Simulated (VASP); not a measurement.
A run of VASP 6.6.1:

File CsSe.cif:

```cif
data_CsSe
_cell_length_a 4.35817300
_cell_length_b 4.35817300
_cell_length_c 4.35817300
_cell_angle_alpha 90.00000000
_cell_angle_beta 90.00000000
_cell_angle_gamma 90.00000000
_space_group_name_H-M_alt 'P1'
_space_group_name_Hall 'P 1'
_space_group_IT_number 1
loop_
_space_group_symop_operation_xyz
'x,y,z'
loop_
_atom_site_label
_atom_site_type_symbol
_atom_site_symmetry_multiplicity
_atom_site_Wyckoff_symbol
_atom_site_fract_x
_atom_site_fract_y
_atom_site_fract_z
_atom_site_occupancy
Cs1 Cs 1 a 0.0017495500 0.9484025400 0.0000499100 1
Se1 Se 1 a 0.4982504500 0.5515974600 0.4999500900 1
```

Contents of POSCAR:

```
Cs Se
 1.0000000000000000
     4.3581729999999999    0.0000000000000000    0.0000000000000000
     0.0000000000000000    4.3581729999999999    0.0000000000000000
     0.0000000000000000    0.0000000000000000    4.3581729999999999
 Cs  Se 
   1   1
Cartesian
  0.0076248415721500  4.1333023429594196  0.0002175164144300
  2.1714616584278499  2.4039571570405798  2.1788689835855699
```

File INCAR.step1:

```
SYSTEM = CsSe
  PREC = Accurate
  ENCUT = 550
  EDIFF = 1E-7
  ISMEAR = 0
  SIGMA = 0.05
  LREAL = .False.
  LASPH = .False.
  NELM = 80
  ALGO = Normal
  ISIF = 2
  LWAVE = .False.
  LCHARG = .True.
  GGA = OR
  LUSE_VDW = .True.
  AGGAC = 0.0
  NBANDS = 14
  ISYM = 1
```

The input KPOINTS.step1:

```
Automatic mesh
0
Gamma
  6 6 6
  0 0 0
```

File INCAR.step2:

```
SYSTEM = CsSe
  PREC = Accurate
  ENCUT = 550
  EDIFF = 1E-7
  ISMEAR = -5
  SIGMA = 0.05
  LREAL = .False.
  LASPH = .False.
  NELM = 80
  ALGO = Normal
  ISIF = 2
  LWAVE = .False.
  LCHARG = .False.
  GGA = OR
  LUSE_VDW = .True.
  AGGAC = 0.0
  LORBIT = 10
  NBANDS = 14
  ISYM = 1
  NEDOS = 2001
  ICHARG = 11
```

Contents of KPOINTS.step2:

```
Automatic mesh
0
Gamma
  9 9 9
  0 0 0
```

Potentials or basis: VASP PAW PBE potentials, release 64 (Cs_sv_GW, Se_GW).

The run is started by

```bash
$ ase convert -i cif -o vasp CsSe.cif POSCAR
$ cat potpaw_PBE.64/Cs_sv_GW/POTCAR potpaw_PBE.64/Se_GW/POTCAR > POTCAR
$ cp INCAR.step1 INCAR
$ cp KPOINTS.step1 KPOINTS
$ mpirun -np 1 vasp_std > vasp.out
$ cp INCAR.step2 INCAR
$ cp KPOINTS.step2 KPOINTS
$ mpirun -np 1 vasp_std > vasp.out
```

Hardware: 1 thread of Intel(R) Xeon(R) Platinum 8488C (Sapphire Rapids), with other jobs on the host.

**Question.** Estimate the wall time of this run.

**Answer.** Wall time 3.8 min on 1 thread of Intel(R) Xeon(R) Platinum 8488C (Sapphire Rapids) (shared host), peak memory 0.97 GiB. Counts: scf iterations 9, k points 365.
